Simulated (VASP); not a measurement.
Here is a VASP 6.6.1 calculation.

INCAR

```
ALGO = Normal
EDIFF = 1E-7
ENCUT = 520
GGA = CA
ISIF = 2
ISMEAR = -1
LASPH = True
LCHARG = True
LELF = True
LREAL = False
LVHAR = True
LWAVE = False
NBANDS = 37
NELM = 60
PREC = Accurate
SIGMA = 0.1
```

The input KPOINTS:

```
k-points
0
Gamma
  7 7 4
```

POSCAR

```
YbMg2Bi2
1.0
    4.8411086091      0.0000000000      0.0000000000
   -2.4205543046      4.1925201152      0.0000000000
    0.0000000000      0.0000000000      7.8318438464
Yb Mg Bi
1 2 2
Direct
    0.0000000000      0.0000000000      0.0000000000
    0.6666666667      0.3333333333      0.6308000000
    0.3333333333      0.6666666667      0.3692000000
    0.6666666667      0.3333333333      0.2411900000
    0.3333333333      0.6666666667      0.7588100000
```

Potentials or basis: VASP PAW PBE potentials, release 64 (Yb, Mg, Bi_d).

Launch:

```sh
$ cat potpaw_PBE.64/Yb/POTCAR potpaw_PBE.64/Mg/POTCAR potpaw_PBE.64/Bi_d/POTCAR > POTCAR
$ mpirun -np 1 vasp_std > vasp.out
```

**Question.** Predict the largest force.

**Answer.** 0.071 eV/Å.

**Question.** Estimate the pressure.

**Answer.** -4.2 GPa.

Stress tensor (GPa, compression positive):
```
-4.06  0.00  0.00
 0.00 -4.06  0.00
 0.00  0.00 -4.58
```

Caveat: the PAW data sets were made with another functional, which shifts forces and pressure a little; spin-orbit coupling is left out, which moves the levels of the heavy elements; without U or exact exchange the f levels are misplaced, which can shift volumes. Spin polarisation is off, so any magnetic state and its effect on volume and gap are missing.

The LDA single point behind this (5 atoms in its input) took 11 min of wall time on one MPI rank of Intel Xeon Platinum 8259CL (Skylake/Cascade Lake). The host was shared, so the time is rough.
